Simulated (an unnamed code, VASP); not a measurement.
# AlN in two plane-wave programs, part 2 of 2

One calculation is typed for both programs; each brings its own data sets. How far apart do they land? The cell is taken from a series of runs on this material, whose earlier steps may have relaxed, scaled, displaced or heated it; both programs get it as it stands.

VASP 6.6.1 and the unnamed code.

So far: Set-up; VASP: zone-centre phonons, LDA.

**3. The unnamed code: zone-centre phonons, LDA**

Level of this step: the unnamed code beside VASP: Kohn-Sham DFT, plane waves, LDA (unnamed code).

Unnamed-code runs on norm-conserving files, of PseudoDojo where its log says so.

The same cell, functional (in two slightly different forms) and mesh now go to the unnamed code.

Contents of input.yaml:

```yaml
crystal:
  lattice:
    - [0.0, 2.1666376321, 2.1666376321]
    - [2.1666376321, 0.0, 2.1666376321]
    - [2.1666376321, 2.1666376321, 0.0]
  atoms:
    - { symbol: Al, position: [0.0, 0.0, 0.0] }
    - { symbol: "N", position: [0.75, 0.75, 0.75] }
kpoints:
  mp_grid: { grid: [8, 8, 8] }
hamiltonian:
  xc: lda
  pseudopotentials: { kind: nc, accuracy: standard }
scf:
  occupations: { method: fixed }
output:
  eigenvalues: true
basis:
  ecutwfc: 979.61
phonons:
  method: dfpt
  dielectric: true
  rigid_motions: translations
```

The run is started by

```sh
> dft run input.yaml --threads 2 --pin off --max-ram 4096MiB --backend cpu --events-out ev --progress --plain --runs-dir out
```

The program printed:

```text
Warning: basis.ecutwfc = 979.61 eV is below the records' recommended 1142.878222 eV, and the density's cutoff is lower with it unless basis.ecutrho_ratio is high enough to keep the records' density cutoff: compare with a run at a higher cutoff
Engine: dft, aarch64-unknown-linux-gnu
Pseudopotentials: kind: nc
Pseudopotential: Al, nc, valence charge 3, recommended cutoff 598.650497 eV (normal), Al.nc.paw (PseudoDojo's, or run here from an input of PseudoDojo's; its table is named by hamiltonian.pseudopotentials.accuracy)
Pseudopotential: N, nc, valence charge 5, recommended cutoff 1142.878222 eV (normal), N.nc.paw (PseudoDojo's, or run here from an input of PseudoDojo's; its table is named by hamiltonian.pseudopotentials.accuracy)
Functional definition: SPW92
  exchange = slater_x
  correlation = pw_c
Crystal: 2 atoms, lattice volume = 20.342 Å³
Basis set: ecut = 979.61 eV, 1411 PW (Γ), exchange–correlation on 64×64×64 points (8 copies of the dense FFT grid, shifted against one another)
Bands: 8, of which v1, the nominal top of the filled ones, is band 4 counted from 1 (3 counted from 0)
Symmetry: 24 space group operations
k-points: 95 of 512 (irreducible under 4 space group operations, time reversal used)
Non-local potential: Al, projectors of the file, l = 0: 2, l = 1: 2, l = 2: 2
Non-local potential: N, projectors of the file, l = 0: 2, l = 1: 2
Initial density: superposition of atomic densities (chi_scale 0.1, normalization cell, long waves kept (reshape's long-wave potential 0.00 eV rms))
Initial wavefunctions: pseudopotential atomic-orbital guess
Functional: x = slater, c = lda
SCF iter   1: F=—  HF=-351.038690 eV  |F-HF|=—  |Δ(HF+E_count)|=         —  Δρ=1.48e-1  dr2=5.21e0  ethr=3.10e-3  ⟨swp⟩=5.1  Hψ=5441  notcnv=0  defer=182
preconditioner: auto → none  [insulator: Δε(μ)=5.780 eV  Ē_g=16.781 eV  n_scr=0 (ndim 8)  ℏωp=23.3 eV  f_vac=0.000  ε∞_Penn≈2.9]
SCF iter   2: F=—  HF=-349.661385 eV  |F-HF|=—  |Δ(HF+E_count)|=    1.38e0  Δρ=7.70e-2  dr2=7.27e-1  ethr=3.10e-3  ⟨swp⟩=3.1  Hψ=2491  notcnv=0  defer=184
SCF iter   3: F=—  HF=-349.456473 eV  |F-HF|=—  |Δ(HF+E_count)|=   2.05e-1  Δρ=2.14e-2  dr2=4.70e-2  ethr=3.10e-3  ⟨swp⟩=2.7  Hψ=1724  notcnv=0  defer=172
SCF iter   4: F=—  HF=-349.444882 eV  |F-HF|=—  |Δ(HF+E_count)|=   1.16e-2  Δρ=1.22e-3  dr2=1.01e-4  ethr=5.87e-4  ⟨swp⟩=2.0  Hψ=937  notcnv=0  defer=180
SCF iter   5: F=—  HF=-349.444832 eV  |F-HF|=—  |Δ(HF+E_count)|=   5.00e-5  Δρ=1.44e-4  dr2=1.51e-6  ethr=1.26e-6  ⟨swp⟩=2.5  Hψ=1137  notcnv=0  defer=188
SCF iter   6: F=—  HF=-349.444831 eV  |F-HF|=—  |Δ(HF+E_count)|=   1.26e-6  Δρ=9.06e-6  dr2=3.90e-9  ethr=1.89e-8  ⟨swp⟩=2.1  Hψ=1052  notcnv=0  defer=16
SCF iter   7: F=—  HF=-349.444831 eV  |F-HF|=—  |Δ(HF+E_count)|=   2.56e-7  Δρ=4.87e-7  dr2=9.47e-12  ethr=1.25e-12  ⟨swp⟩=8.5  Hψ=5189  notcnv=0
SCF iter   8: F=-349.444831 eV  HF=-349.444831 eV  |F-HF|=1.71e-13  |Δ(HF+E_count)|=  5.68e-12  Δρ=5.02e-8  dr2=1.50e-13  ethr=1.00e-12  ⟨swp⟩=4.0  Hψ=3043  notcnv=0
SCF 1 converged in 8 iterations: F = -349.444831 eV  dr2 = 1.50e-13
DFPT response loops at Γ: preconditioner auto → none (the input reference at scf.mixing.eps_inf says where Resta's filter doesn't serve); β = 0.50; Broyden in place of MSR1
── the response to a field inside a basis, on 8×8×8 k-points: an SCF that follows is theirs, and a resumed run solves both again ──
Bands: 5, of which v1, the nominal top of the filled ones, is band 4 counted from 1 (3 counted from 0)
k-points: 60 of 512 (irreducible under 6 space group operations, time reversal used)
Initial density: handed on by an earlier stage of this run
Initial wavefunctions: pseudopotential atomic-orbital guess (no wavefunctions were taken with the density)
Eigensolver: Dense (60 Hₖ)
SCF iter   1: F=—  HF=-349.446267 eV  |F-HF|=—  |Δ(HF+E_count)|=         —  Δρ=4.17e-4  dr2=2.93e-6  ethr=1.00e-1
preconditioner: auto → none  [insulator: Δε(μ)=3.535 eV  Ē_g=11.454 eV  n_scr=0 (ndim 8)  ℏωp=23.3 eV  f_vac=0.000  ε∞_Penn≈5.1]
SCF iter   2: F=—  HF=-349.446268 eV  |F-HF|=—  |Δ(HF+E_count)|=   1.58e-6  Δρ=2.10e-4  dr2=7.21e-7  ethr=3.67e-8
SCF iter   3: F=—  HF=-349.446269 eV  |F-HF|=—  |Δ(HF+E_count)|=   5.69e-7  Δρ=6.90e-5  dr2=1.66e-7  ethr=9.01e-9
SCF iter   4: F=-349.446269 eV  HF=-349.446269 eV  |F-HF|=3.86e-11  |Δ(HF+E_count)|=   3.06e-8  Δρ=3.46e-6  dr2=3.65e-10  ethr=2.07e-9
SCF 1 converged in 4 iterations: F = -349.446269 eV  dr2 = 3.65e-10
DFPT response loops at Γ: mixed as the last ones told, above
SCF converged after 8 iterations
Free energy (F): -349.444831 eV
Harris-Foulkes:  -349.444831 eV  (|F-HF|=1.71e-13)
Internal energy: -349.444831 eV  (E = F + TS)
E sigma→0 (E₀):  -349.444831 eV
Fermi energy:    6.896331 eV
--- Per-component energies (eV) ---
  E_band       = 14.720323
  E_kinetic    = 224.433074
  E_local      = -214.689900  (includes V_loc(G=0)·N_el)
  E_nonlocal   = -19.404426
  E_hartree    = 75.172968
  E_xc         = -115.977039
  E_vxc        = -125.964357  (∫ρ·V_xc dr)
  E_ewald      = -298.979508
  E_smearing   = -0.000000  (= −TS)
  E_closure    = 0.000000  (closes the sum)
  Σ components = -349.444831   (vs F -349.444831, Δ=0.00e0)
--- Band table (eV; the first three rows and the last of 95) ---
  k-point 0: bands = ["-8.0571", "6.8963", "6.8963", "6.8963", "11.3553", "19.4881", "19.4881", "19.4881"]
  k-point 1: bands = ["-7.8186", "5.7222", "6.8156", "6.8156", "12.2613", "18.9194", "19.6606", "19.6606"]
  k-point 2: bands = ["-7.1599", "3.6011", "6.6347", "6.6347", "13.5334", "17.9161", "19.2475", "19.2475"]
  k-point 94: bands = ["-5.1154", "3.0424", "3.3386", "4.1127", "12.9352", "18.3135", "18.9709", "19.1867"]
--- Phonons (Γ-DFPT): 2 representative perturbations + reference, on 95 of 512 k-points (Σ response iterations 6) ---
  k mesh reduced under 4 symmetry operations, with k and −k counted as one. Each operation leaves every solved perturbation unchanged. A smaller set is not considered because the run solves the response to a homogeneous field
  ASR residual: 4.462e-5 → 0.000e0 eV/Å²; symmetrization residual: 3.522e-7 eV/Å²
  ASR residual per site (eV/Å²): 2.62e-6 4.46e-5
  Γ frequencies (cm⁻¹): 0.00 0.00 0.00 668.89 668.89 668.89
  ε∞ (high-frequency dielectric tensor):
        4.488057    -0.000000    -0.000000
       -0.000000     4.488057     0.000000
       -0.000000     0.000000     4.488057
  ε⁰ (static dielectric tensor: ions relaxed, cell fixed):
        8.237316    -0.000000     0.000000
       -0.000000     8.237316     0.000000
        0.000000     0.000000     8.237316
  ε⁰ − ε∞ (ionic part):
        3.749260    -0.000000     0.000000
       -0.000000     3.749260     0.000000
        0.000000     0.000000     3.749260
  softest optical mode at Γ: 668.89 cm⁻¹; the repairs (sum rule, projections) moved no ω² at Γ by more than (0.95 cm⁻¹)²
  Born effective charges Z* (e; rows j = field, columns β = displacement):
    site 0:
         2.52863   -0.00000   -0.00000
        -0.00000    2.52863    0.00000
         0.00000    0.00000    2.52863
    site 1:
        -2.52863    0.00000    0.00000
         0.00000   -2.52863   -0.00000
        -0.00000   -0.00000   -2.52863
  Z* charge neutrality: 4.480e-4 e pre-enforcement
  solved inside a basis spanned on kpoints, on 8×8×8 k-points, its susceptibility summed on 12×12×12: ε∞ is read to err by 1.1e-2, Z* by 8.3e-3 e (field_mesh: kpoints solves on kpoints); Z* is corrected for what the basis lacks
  optical modes at Γ without the LO–TO term, one row a degenerate level:
      ω (cm⁻¹)  modes    IR ((D/Å)²/amu)
        668.89      3            47.9959
  optical modes at Γ + LO–TO along q̂ = [1.0000, 0.0000, 0.0000]:
      ω (cm⁻¹)  modes    IR ((D/Å)²/amu)
        668.89      2            31.9973
        906.19      1            15.9986
  optical modes at Γ + LO–TO along q̂ = [0.0000, 1.0000, 0.0000]:
      ω (cm⁻¹)  modes    IR ((D/Å)²/amu)
        668.89      2            31.9973
        906.19      1            15.9986
  optical modes at Γ + LO–TO along q̂ = [0.0000, 0.0000, 1.0000]:
      ω (cm⁻¹)  modes    IR ((D/Å)²/amu)
        668.89      2            31.9973
        906.19      1            15.9986
```

Run time: 31 s. Hardware: 2 threads of Arm Neoverse N1, shared host; peak memory 0.43 GiB.

In the SCF lines HF is the Harris–Foulkes energy and dr2 the Hartree energy of the density residual, in eV; the loop may stop once dr2 is under the threshold and the program's other checks hold. Hψ counts applications of the Hamiltonian.

**4. Differences**

Known differences besides the potentials themselves: fixed occupations in the unnamed code, narrow Gaussian smearing in VASP; VASP's response is taken on the typed mesh, the unnamed code refines its own for the field response alone; the cutoff is 979.61 eV in the unnamed code and 600 eV in VASP; VASP's log shows a relativistic correction to its local exchange, the unnamed code's none; the unnamed code's log warns that its cutoff lies below the recommended one. Total energies have different zeros and are not compared.

Both answers:

```csv
quantity,unnamed code,VASP,difference
ε∞ xx,4.49,4.54,-1.15 %
ε∞ yy,4.49,4.54,-1.15 %
ε∞ zz,4.49,4.54,-1.15 %
Born charge of Al1 (mean of the diagonal) (e),2.53,2.53,0.00
Born charge of N2 (mean of the diagonal) (e),-2.53,-2.53,0.00
optical mode 1 to 3 (cm⁻¹),668.9,676.1,-1.06 %
```

Modes are paired by rising frequency, not by their patterns, so a pair may set unlike modes beside each other; they are those without the splitting of longitudinal modes.

**5. Summary of results**

```
r.m.s. difference of the optical zone-centre modes, each program's sorted by frequency (zone-centre phonons, LDA) : 7.2 cm⁻¹
difference in ε∞ xx (zone-centre phonons, LDA)                                                                    : -1.2 %
```

What this shows: The r.m.s. difference of the optical zone-centre modes, each program's sorted by frequency is 7.2 cm⁻¹ (zone-centre phonons, LDA). Among the rows given in per cent, the largest difference of the zone-centre phonons, LDA pair is in ε∞ xx, -1.2 %. How closely two codes agree says nothing of how well the functional describes the real material.

[Lines on the potential files, build, host, timing and source positions are cut from VASP's logs without a mark.]

[Logs are printed without paths, hosts, clocks, repeated set-up lines and the standing remarks that a program may print on its own settings, such as how far it seeks lower states.]

[Hosts, paths, dates, database ids (printed as entryN), source tags and the programs' standing remarks are cut or masked in the printed files.]

[VASP runs that did not converge can be left out without a line of their own.]
